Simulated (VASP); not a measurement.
# SrMg (R-3m) in VASP: a series of runs

SrMg is run at these levels: PBEsol; tasks: single point.

All numbers are computed with VASP 6.6.1; they aren't measurements. Logs are shortened: lines on timing, memory, paths and dates and some standing lists are left out, and cuts for length are marked.

### Step 1. The cell of the first run

Symmetry: R-3m, No. 166, trigonal system. Conventional cell: a = 4.084 Å, b = 4.084 Å, c = 16.567 Å, α = 90.00°, β = 90.00°, γ = 120.00°. Sr (site symmetry -3m) has 6 Mg at 3.63 Å and 6 Sr at 4.08 Å within 4.8 Å. Within 4.8 Å of Mg (site symmetry -3m) lie 6 Sr at 3.63 Å and 6 Mg at 4.08 Å.

### Step 2. Single point, PBEsol

INCAR reads:

```
ALGO = Normal
EDIFF = 1E-6
ENCUT = 600
GGA = PS
GGA_COMPAT = F
ISIF = 2
ISMEAR = -1
LASPH = T
LCHARG = F
LREAL = F
LWAVE = F
NBANDS = 13
NELM = 120
PREC = Accurate
SIGMA = 0.05
```

KPOINTS reads:

```
k-points
0
Gamma
  8 8 8
```

POSCAR reads:

```
SrMg
1.0
    2.0418070000      1.1788380000      5.5224160000
   -2.0418070000      1.1788380000      5.5224160000
    0.0000000000     -2.3576760000      5.5224160000
Sr Mg
1 1
Direct
    0.5000000000      0.5000000000      0.5000000000
    0.0000000000      0.0000000000      0.0000000000
```

Potentials or basis: VASP PAW PBE potentials, release 64 (Sr_sv, Mg).

Command:

```console
> cat potpaw_PBE.64/Sr_sv/POTCAR potpaw_PBE.64/Mg/POTCAR > POTCAR
> mpirun -np 1 vasp_std > vasp.out
```

OUTCAR:

```text
EDIFF = 1E-6
   ENCUT = 600
   GGA = PS
   ISIF = 2
   ISMEAR = -1
   LASPH = T
   LREAL = F
   NELM = 120
   PREC = Accurate

 ion  position               nearest neighbor table
   1  0.500  0.500  0.500-   2 3.63   2 3.63   2 3.63   2 3.63   2 3.63   2 3.63
   2  0.000  0.000  0.000-   1 3.63   1 3.63   1 3.63   1 3.63   1 3.63   1 3.63

  LATTYP: Found a trigonal (rhomboedric) cell.
 ALAT       =     6.0046409828
 COS(alpha) =     0.7687480670

  Lattice vectors:

 A1 = (   2.0418070000,   1.1788380000,   5.5224160000)
 A2 = (  -2.0418070000,   1.1788380000,   5.5224160000)
 A3 = (   0.0000000000,  -2.3576760000,   5.5224160000)

Analysis of symmetry for initial positions (statically):
=====================================================================
 Subroutine PRICEL returns:
 Original cell was already a primitive cell.

 Routine SETGRP: Setting up the symmetry group for a
 trigonal (rhombohedral) supercell.

 Subroutine GETGRP returns: Found 12 space group operations
 (whereof 12 operations were pure point group operations)
 out of a pool of 12 trial point group operations.

The static configuration has the point symmetry D_3d.

Analysis of symmetry for dynamics (positions and initial velocities):
=====================================================================
 Subroutine PRICEL returns:
 Original cell was already a primitive cell.

 Routine SETGRP: Setting up the symmetry group for a
 trigonal (rhombohedral) supercell.

 Subroutine GETGRP returns: Found 12 space group operations
 (whereof 12 operations were pure point group operations)
 out of a pool of 12 trial point group operations.

The dynamic configuration has the point symmetry D_3d.

 Subroutine INISYM returns: Found 12 space group operations
 (whereof 12 operations are pure point group operations),
 and found     1 'primitive' translations

----------------------------------------------------------------------------------------

                                     Primitive cell

  volume of cell :      79.7534

  direct lattice vectors                    reciprocal lattice vectors
     2.041807000  1.178838000  5.522416000     0.244881127  0.141382163  0.060360055
    -2.041807000  1.178838000  5.522416000    -0.244881127  0.141382163  0.060360055
     0.000000000 -2.357676000  5.522416000     0.000000000 -0.282764327  0.060360055

  length of vectors
     6.004640983  6.004640983  6.004641088     0.289134949  0.289134949  0.289134918

  position of ions in fractional coordinates (direct lattice)
     0.500000000  0.500000000  0.500000000
     0.000000000  0.000000000  0.000000000

  ion indices of the primitive-cell ions
   primitive index   ion index
                 1           1
                 2           2

----------------------------------------------------------------------------------------

 KPOINTS: k-points

Automatic generation of k-mesh.
 Grid dimensions read from file:
 generate k-points for:    8    8    8

 Generating k-lattice:

  Cartesian coordinates                     Fractional coordinates (reciprocal lattice)
     0.030610141  0.017672770  0.007545007     0.125000000  0.000000000 -0.000000000
    -0.030610141  0.017672770  0.007545007     0.000000000  0.125000000 -0.000000000
     0.000000000 -0.035345541  0.007545007    -0.000000000 -0.000000000  0.125000000

  Length of vectors
     0.036141869  0.036141869  0.036141865

  Shift w.r.t. Gamma in fractional coordinates (k-lattice)
     0.000000000  0.000000000  0.000000000

 Subroutine IBZKPT returns following result:
 ===========================================

 Found     65 irreducible k-points:

 Following reciprocal coordinates:
            Coordinates               Weight
  0.000000  0.000000  0.000000      1.000000
  0.125000 -0.000000  0.000000      6.000000
  0.250000 -0.000000  0.000000      6.000000
  0.375000 -0.000000  0.000000      6.000000
  0.500000 -0.000000  0.000000      3.000000
  0.125000  0.125000  0.000000      6.000000
[... 16 lines left out ...]
  0.250000  0.125000  0.125000      6.000000
  0.375000  0.125000  0.125000      6.000000
 [... further k-points ...]
   k-points           NKPTS =     65   k-points in BZ     NKDIM =     65   number of bands    NBANDS=     13
   number of dos      NEDOS =    301   number of ions     NIONS =      2
   total plane-waves  NPLWV = 110592
   dimension x,y,z NGX =    48 NGY =   48 NGZ =   48
   dimension x,y,z NGXF=    96 NGYF=   96 NGZF=   96
   ions per type =               1   1
   NGX,Y,Z   is equivalent  to a cutoff of  13.29, 13.29, 13.29 a.u.
   NGXF,Y,Z  is equivalent  to a cutoff of  26.58, 26.58, 26.58 a.u.
 SYSTEM =  unknown system
   PREC   = accura    normal or accurate (medium, high low for compatibility)
   ISTART =      0    job   : 0-new  1-cont  2-samecut
   ICHARG =      2    charge: 1-file 2-atom 10-const
   ISPIN  =      1    spin polarized calculation?
   LNONCOLLINEAR =      F non collinear calculations
   LSORBIT =      F    spin-orbit coupling
   LASPH  =      T    aspherical Exc in radial PAW
   ENCUT  =  600.0 eV  44.10 Ry    6.64 a.u.  11.99 11.99 11.99*2*pi/ulx,y,z
   NELM   =    120;   NELMIN=  2; NELMDL= -5     # of ELM steps
   EDIFF  = 0.1E-05   stopping-criterion for ELM
   LREAL  =      F    real-space projection
   EDIFFG = 0.1E-04   stopping-criterion for IOM
   NSW    =      0    number of steps for IOM
   IBRION =     -1    ionic relax: 0-MD 1-quasi-New 2-CG
   NFREE  =      0    steps in history (QN), initial steepest desc. (CG)
   ISIF   =      2    stress and relaxation
   ISYM   =      2    0-nonsym 1-usesym 2-fastsym
   POTIM  = 0.5000    time-step for ionic-motion
   TEBEG  =    0.0;   TEEND  =   0.0 temperature during run
   PSTRESS=    0.0 pullay stress
   NELECT =      12.0000    total number of electrons
   NUPDOWN=      -1.0000    fix difference up-down
   EMIN   =  10.00;   EMAX   =-10.00  energy-range for DOS
   EFERMI =   0.00;   METHOD = LEGACY
   ISMEAR =    -1;   SIGMA  =   0.05  broadening in eV -4-tet -1-fermi 0-gaus
   EFERMI_NEDOS =   21; number of points for ismear=-14 and -15
   IALGO  =     38    algorithm
   IMIX   =      4    mixing-type and parameters
     AMIX     =   0.40;   BMIX     =  1.00
     AMIX_MAG =   1.60;   BMIX_MAG =  1.00
  volume/ion in A,a.u.               =      39.88       269.10
  Fermi-wavevector in a.u.,A,eV,Ry     =   0.870734  1.645449 10.315635  0.758178
  Thomas-Fermi vector in A             =   1.989741
   LORBIT       =      0    0 simple, 1 ext, 2 COOP (PROOUT), +10 PAW based schemes
   GGA     = PS    functional components
   LHFCALC =     F    Hartree Fock is set to
   AEXX    =    0.0000 exact exchange contribution
   IVDW    =     0    specifies the selected vdW correction
   LEPSILON=     F    determine dielectric tensor
   LRPA    =     F    only Hartree local field effects (RPA)
 non-spin polarized calculation
  energy-cutoff  :      600.00
  volume of cell :       79.75
 maximum number of plane-waves:      2680
   NGX = 23   NGY = 23   NGZ = 23

 number of electron      12.0000000 magnetization

 Free energy of the ion-electron system (eV)
  ---------------------------------------------------
  ext. energy  EPLUGINS =         0.00000000
  ---------------------------------------------------
  free energy    TOTEN  =        -3.30602205 eV

  energy without entropy =       -3.28809756  energy(sigma->0) =       -3.29705981

 E-fermi :   1.4574     XC(G=0):  -7.7332

 val. band max:        1.4522259973   @ k =   0.5000   0.1250   0.1250
 cond. band min:       1.4754416591   @ k =  -0.3750   0.2500   0.2500
 fundamental gap:      0.0232156618
 Fermi energy:         1.4574344115

 k-point     1 :       0.0000    0.0000    0.0000
  band No.  band energies     occupation
      1     -34.5719      2.00000
      2     -16.6105      2.00000
      3     -16.4806      2.00000
      4     -16.4806      2.00000
      5      -3.1202      2.00000
      6       1.2175      1.98367
      7       2.0873      0.00001
      8       4.2421      0.00000
      9       4.2421      0.00000
     10       5.4982      0.00000
     11       5.4982      0.00000
     12       7.7516      0.00000
     13       7.9761      0.00000

 k-point     2 :       0.1250   -0.0000    0.0000
  band No.  band energies     occupation
      1     -34.5693      2.00000
      2     -16.6052      2.00000
      3     -16.5175      2.00000
      4     -16.4891      2.00000
      5      -2.8960      2.00000
      6       1.3437      1.81340
      7       2.1413      0.00000
      8       3.7984      0.00000
      9       4.4861      0.00000
     10       5.1699      0.00000
     11       5.2253      0.00000
     12       7.0520      0.00000
     13       7.9338      0.00000

 k-point     3 :       0.2500   -0.0000    0.0000
  band No.  band energies     occupation
      1     -34.5630      2.00000
      2     -16.6051      2.00000
      3     -16.5924      2.00000
      4     -16.5094      2.00000
      5      -2.2508      2.00000
      6       1.4490      1.08372
      7       2.5396      0.00000
      8       2.8003      0.00000
      9       4.3609      0.00000
     10       4.6063      0.00000
     11       5.1931      0.00000
     12       6.8265      0.00000
     13       7.6590      0.00000
[... 305 lines left out ...]
 k-point    23 :       0.2500    0.1250    0.1250
  band No.  band energies     occupation
      1     -34.5693      2.00000
      2     -16.6070      2.00000
      3     -16.5176      2.00000
      4     -16.4891      2.00000
      5      -2.7487      2.00000
      6       0.6070      2.00000
      7       2.7801      0.00000
      8       3.7464      0.00000
      9       4.4610      0.00000
     10       5.1289      0.00000
     11       5.3792      0.00000
     12       7.0551      0.00000
     13       7.8640      0.00000

 k-point    24 :       0.3750    0.1250    0.1250
  band No.  band energies     occupation
      1     -34.5630      2.00000
      2     -16.6052      2.00000
      3     -16.5940      2.00000
      4     -16.5094      2.00000
      5      -2.0651      2.00000
      6       0.7696      2.00000
      7       2.6219      0.00000
      8       3.2116      0.00000
      9       4.5349      0.00000
     10       4.5494      0.00000
     11       5.2371      0.00000
     12       6.5081      0.00000
     13       7.3808      0.00000

 [... further k-points ...]
[... 5 lines left out ...]
  --------------------------------------------------------------------------------------
  -------------------------------------------------------------------------------------
  Total       -0.4956190     -0.4956191      0.1003704      0.0000000      0.0000000      0.0000000
  in kB       -9.9565602     -9.9565632      2.0163547      0.0000000      0.0000000      0.0000000
  external PRESSURE =      -5.9655896 kB  Pullay stress =       0.0000000 kB

 VOLUME and BASIS-vectors are now :
 -----------------------------------------------------------------------------
  energy-cutoff  :      600.00
  volume of cell :       79.75
      direct lattice vectors                 reciprocal lattice vectors
     2.041807000  1.178838000  5.522416000     0.244881127  0.141382163  0.060360055
    -2.041807000  1.178838000  5.522416000    -0.244881127  0.141382163  0.060360055
     0.000000000 -2.357676000  5.522416000     0.000000000 -0.282764327  0.060360055

 POSITION                                       TOTAL-FORCE (eV/Angst)
 -----------------------------------------------------------------------------------
      0.00000      0.00000      8.28362        -0.000000      0.000000     -0.000000
      0.00000      0.00000      0.00000         0.000000     -0.000000      0.000000
 -----------------------------------------------------------------------------------
    total drift:                                0.000000      0.000000     -0.000000

  FREE ENERGIE OF THE ION-ELECTRON SYSTEM (eV)
  ---------------------------------------------------
  free  energy   TOTEN  =        -3.3060220540 eV

  energy  without entropy=       -3.2880975585  energy(sigma->0) =       -3.29705981
```

Wall time 72 s (1 thread of Intel Xeon 8481C, shared host); peak memory 0.37 GiB.

What came out:

- Free energy: -3.3060 eV
- Pressure: -0.6 GPa
- Band gap on the k mesh: zero (bands 6 and 7 overlap by 0.56 eV)

Stress tensor (GPa, compression positive):
```
-1.00  0.00  0.00
 0.00 -1.00  0.00
 0.00  0.00  0.20
```

Levels at points of the mesh, in eV from the Fermi level:
```csv
k point,band 3,band 4,band 5,band 6,band 7,band 8,band 9,band 10
"(0.00, 0.00, 0.00)",-17.94,-17.94,-4.58,-0.24,0.63,2.78,2.78,4.04
"(0.50, 0.00, 0.00)",-18.03,-18.00,-1.45,-1.43,-0.13,1.72,2.59,2.78
"(0.50, 0.50, 0.00)",-18.03,-18.00,-1.96,-0.50,0.11,1.00,2.16,3.57
"(0.50, 0.50, 0.50)",-17.94,-17.94,-3.47,-2.77,2.24,2.66,2.66,4.26
```

Caveat: the PAW data sets were made with another functional, which shifts forces and pressure a little.

(Continued in part 2 of 2.)

The gap in the log of VASP goes by the Fermi energy; the results here count the filled bands.